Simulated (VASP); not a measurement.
# GaIr (P1) in VASP: a series of runs, part 3 of 3

VASP 6.6.1. Earlier steps stand in the parts before.

## Step 5: Single point, revPBE+D3 (all atoms moved at random, sigma 0.02 Å a component)

File INCAR:

```
PREC = Accurate ; ENCUT = 520
EDIFF = 1E-7 ; ISMEAR = 0
SIGMA = 0.05 ; LREAL = F
LASPH = T ; NELM = 100
ALGO = Normal ; ISIF = 2
LWAVE = F ; LCHARG = F
GGA = RE ; IVDW = 11
NBANDS = 30
```

File GaIr.cif:

```cif
data_GaIr
_cell_length_a 4.24829754
_cell_length_b 4.24829754
_cell_length_c 4.24829754
_cell_angle_alpha 60.00000000
_cell_angle_beta 60.00000000
_cell_angle_gamma 60.00000000
_space_group_name_H-M_alt 'P1'
_space_group_name_Hall 'P 1'
_space_group_IT_number 1
loop_
_space_group_symop_operation_xyz
'x,y,z'
loop_
_atom_site_label
_atom_site_type_symbol
_atom_site_symmetry_multiplicity
_atom_site_Wyckoff_symbol
_atom_site_fract_x
_atom_site_fract_y
_atom_site_fract_z
_atom_site_occupancy
Ga1 Ga 1 a 0.5085362700 0.4942277500 0.4944977900 1
Ga2 Ga 1 a 0.9899421900 0.0024540800 0.0083582000 1
Ir1 Ir 1 a 0.2504667000 0.2537558500 0.2460849200 1
Ir2 Ir 1 a 0.7510548400 0.7495623200 0.7510590900 1
```

File KPOINTS:

```
Automatic mesh
0
Gamma
  8 8 8
```

File POSCAR:

```
Ga Ir
 1.0000000000000000
     4.2482975400000003    0.0000000000000000    0.0000000000000000
     2.1241487700000006    3.6791335924749373    0.0000000000000000
     2.1241487700000006    1.2263778641583127    3.4687204161736691
 Ga  Ir 
   2   2
Cartesian
  4.2606135245003616  2.4247710608895110  1.7152745799257596
  4.2285358617821087  0.0192791996308289  0.0289922589824628
  2.1257932222532712  1.2353947706132009  0.8535997861164641
  6.3782475514642600  3.6788221538163350  2.6052139992358172
```

Potentials or basis: VASP PAW PBE potentials, release 64 (Ga_d, Ir).

The run is started by

```sh
$ ase convert -i cif -o vasp GaIr.cif POSCAR
$ cat potpaw_PBE.64/Ga_d/POTCAR potpaw_PBE.64/Ir/POTCAR > POTCAR
$ mpirun -np 1 vasp_std > vasp.out
```

OUTCAR:

```text
PREC = Accurate
   ENCUT = 520
   EDIFF = 1E-7
   ISMEAR = 0
   LREAL = F
   LASPH = T
   NELM = 100
   ISIF = 2
   GGA = RE
   IVDW = 11
 IVDW          = 11

 ion  position               nearest neighbor table
   1  0.509  0.494  0.494-   3 2.57   4 2.58   4 2.58   3 2.59   3 2.61   4 2.62   4 2.63   3 2.63

   2  0.990  0.002  0.008-   3 2.57   4 2.58   4 2.59   3 2.60   4 2.60   3 2.60   4 2.64   3 2.64

   3  0.250  0.254  0.246-   2 2.57   1 2.57   1 2.59   2 2.60   2 2.60   1 2.61   1 2.63   2 2.64
                             4 2.99   4 2.99   4 3.00   4 3.01   4 3.01   4 3.02
   4  0.751  0.750  0.751-   2 2.58   1 2.58   1 2.58   2 2.59   2 2.60   1 2.62   1 2.63   2 2.64
                             3 2.99   3 2.99   3 3.00   3 3.01   3 3.01   3 3.02

  LATTYP: Found a face centered cubic cell.
 ALAT       =     6.0079999981

  Lattice vectors:

 A1 = (   4.2482975400,   0.0000000000,   0.0000000000)
 A2 = (   2.1241487700,   3.6791335925,   0.0000000000)
 A3 = (   2.1241487700,   1.2263778642,   3.4687204162)

Analysis of symmetry for initial positions (statically):
=====================================================================
 Subroutine PRICEL returns:
 Original cell was already a primitive cell.

 Routine SETGRP: Setting up the symmetry group for a
 face centered cubic supercell.

 Subroutine GETGRP returns: Found  1 space group operations
 (whereof  1 operations were pure point group operations)
 out of a pool of 48 trial point group operations.

The static configuration has the point symmetry C_1 .

Analysis of symmetry for dynamics (positions and initial velocities):
=====================================================================
 Subroutine PRICEL returns:
 Original cell was already a primitive cell.

 Routine SETGRP: Setting up the symmetry group for a
 face centered cubic supercell.

 Subroutine GETGRP returns: Found  1 space group operations
 (whereof  1 operations were pure point group operations)
 out of a pool of 48 trial point group operations.
[... 125 lines left out ...]
     AMIX_MAG =   1.60;   BMIX_MAG =  1.00
  volume/ion in A,a.u.               =      13.55        91.47
  Fermi-wavevector in a.u.,A,eV,Ry     =   1.527035  2.885679 31.726574  2.331837
  Thomas-Fermi vector in A             =   2.634987
   LORBIT       =      0    0 simple, 1 ext, 2 COOP (PROOUT), +10 PAW based schemes
   GGA     = RE    functional components
   LHFCALC =     F    Hartree Fock is set to
   AEXX    =    0.0000 exact exchange contribution
   IVDW    =    11    specifies the selected vdW correction
   LEPSILON=     F    determine dielectric tensor
   LRPA    =     F    only Hartree local field effects (RPA)
 non-spin polarized calculation
 Gauss-broadening in eV      SIGMA  =   0.05
  energy-cutoff  :      520.00
  volume of cell :       54.22
 maximum number of plane-waves:      1476
   NGX = 15   NGY = 15   NGZ = 15

 number of electron      44.0000000 magnetization

 Free energy of the ion-electron system (eV)
  ---------------------------------------------------
  ext. energy  EPLUGINS =         0.00000000
  ---------------------------------------------------
  free energy    TOTEN  =       -23.09873364 eV

  energy without entropy =      -23.09629204  energy(sigma->0) =      -23.09751284

 E-fermi :  10.3697     XC(G=0): -13.4503

 val. band max:       10.3691285747   @ k =   0.1250  -0.1250  -0.2500
 cond. band min:      10.3705927239   @ k =   0.1250   0.2500   0.3750
 fundamental gap:      0.0014641492
 Fermi energy:        10.3697113366

 k-point     1 :       0.0000    0.0000    0.0000
  band No.  band energies     occupation
      1      -5.4262      2.00000
      2      -5.4246      2.00000
      3      -5.3164      2.00000
      4      -5.3163      2.00000
      5      -5.3154      2.00000
      6      -5.1609      2.00000
[... 781 lines left out ...]
     29      17.5816      0.00000
     30      18.9530      0.00000

 [... further k-points ...]

------------------------ aborting loop because EDIFF is reached ----------------------------------------

 Edisp (eV)   -3.28480

 E8    (eV) :    -1.6937

  FORCE on cell =-STRESS in cart. coord.  units (eV):
  Direction    XX          YY          ZZ          XY          YZ          ZX
  --------------------------------------------------------------------------------------
  -------------------------------------------------------------------------------------
  Total       0.99192     0.96881     0.99462    -0.03191    -0.00165    -0.01483
  in kB      29.31277    28.62980    29.39248    -0.94305    -0.04875    -0.43832
  external pressure =       29.11 kB  Pullay stress =        0.00 kB

 VOLUME and BASIS-vectors are now :
 -----------------------------------------------------------------------------
  energy-cutoff  :      520.00
  volume of cell :       54.22
      direct lattice vectors                 reciprocal lattice vectors
     4.248297540  0.000000000  0.000000000     0.235388409 -0.135901561 -0.096096916
     2.124148770  3.679133592  0.000000000     0.000000000  0.271803123 -0.096096916
     2.124148770  1.226377864  3.468720416     0.000000000  0.000000000  0.288290747

 POSITION                                       TOTAL-FORCE (eV/Angst)
 -----------------------------------------------------------------------------------
      4.26061      2.42477      1.71527        -0.152670      0.351512      0.242422
      4.22854      0.01928      0.02899         0.254123     -0.237891     -0.359673
      2.12579      1.23539      0.85360        -0.028861     -0.114008      0.171539
      6.37825      3.67882      2.60521        -0.072591      0.000387     -0.054288
 -----------------------------------------------------------------------------------
    total drift:                                0.000009     -0.000006     -0.000026

  FREE ENERGIE OF THE ION-ELECTRON SYSTEM (eV)
  ---------------------------------------------------
  free  energy   TOTEN  =       -26.3835359273 eV

  energy  without entropy=      -26.3810943248  energy(sigma->0) =      -26.38231513
```

It took 2.5 min on 1 thread of Intel Xeon 6975P-C (Granite Rapids), shared host; peak memory 0.47 GiB.

What came out:

```
Free energy                : -26.3835 eV
Pressure                   : 2.9 GPa
Largest force              : 0.501 eV/Å
Band gap on the k mesh     : none (metal or under the smearing width)
Dispersion energy per atom : -0.821 eV
```

Forces in eV/Å, atoms in the order of the input:
```
Ga  -0.153  0.352  0.242
Ga   0.254 -0.238 -0.360
Ir  -0.029 -0.114  0.172
Ir  -0.073  0.000 -0.054
```

Levels at points of the mesh, in eV from the Fermi level:
```
           k point  band 20  band 21  band 22  band 23  band 24  band 25
(0.00, 0.00, 0.00)    -1.53    -0.15    -0.15     3.29     3.31     3.38
(0.50, 0.00, 0.00)    -3.22    -3.16    -3.13     3.01     3.03     3.88
(0.00, 0.50, 0.00)    -3.22    -3.16    -3.12     3.02     3.03     3.85
(0.00, 0.00, 0.50)    -3.22    -3.16    -3.14     3.02     3.03     3.88
(0.50, 0.50, 0.50)    -3.20    -3.18    -3.11     3.02     3.02     3.82
(0.50, 0.50, 0.00)    -2.78    -2.78    -1.53    -0.26     0.19     2.84
(0.00, 0.50, 0.50)    -2.78    -2.78    -1.53    -0.26     0.19     2.84
(0.50, 0.00, 0.50)    -2.78    -2.78    -1.53    -0.26     0.19     2.84
```

Caveat: the PAW data sets were made with another functional, which shifts forces and pressure a little; pairwise dispersion overbinds metals, which lowers pressure and volume.

## Step 6: Summary

| task | level | potentials or basis | spin | cell | k mesh | cutoff (eV) | smearing | mesh quality | gap on the mesh (eV) | pressure (GPa) | largest force (eV/Å) |
| --- | --- | --- | --- | --- | --- | --- | --- | --- | --- | --- | --- |
| relaxation of cell and atoms | PBE | VASP PAW PBE potentials, release 64 (Ga_d, Ir) | off | relaxed from: all atoms moved at random, sigma 0.02 Å a component | 6 × 6 × 6 | 600 | methfessel-paxton 0.1 eV | not flagged | none | 0.0 | 0.02 |
| relaxation of the atoms | RPBE | VASP PAW PBE potentials, release 64 (Ga_d, Ir) | off | atoms relaxed from: all atoms moved at random, sigma 0.02 Å a component | 6 × 6 × 6 | 520 | methfessel-paxton 0.1 eV | not flagged | none | 17.9 | - |
| single point | r2SCAN | VASP PAW PBE potentials, release 64 (Ga, Ir) | SOC, no magnetisation | all atoms moved at random, sigma 0.02 Å a component | 5 × 5 × 5 | 500 | gaussian 0.05 eV | coarse | - | 5.9 | 0.47 |
| single point | revPBE+D3 | VASP PAW PBE potentials, release 64 (Ga_d, Ir) | off | all atoms moved at random, sigma 0.02 Å a component | 8 × 8 × 8 | 520 | gaussian 0.05 eV | not flagged | none | 2.9 | 0.50 |

Caveats: some runs use coarse meshes; the PAW data sets were made with another functional, which shifts forces and pressure a little (some runs); pairwise dispersion overbinds metals, which lowers pressure and volume (some runs).

Total energies depend on the potentials used, so only differences within one code and one set of settings carry meaning.
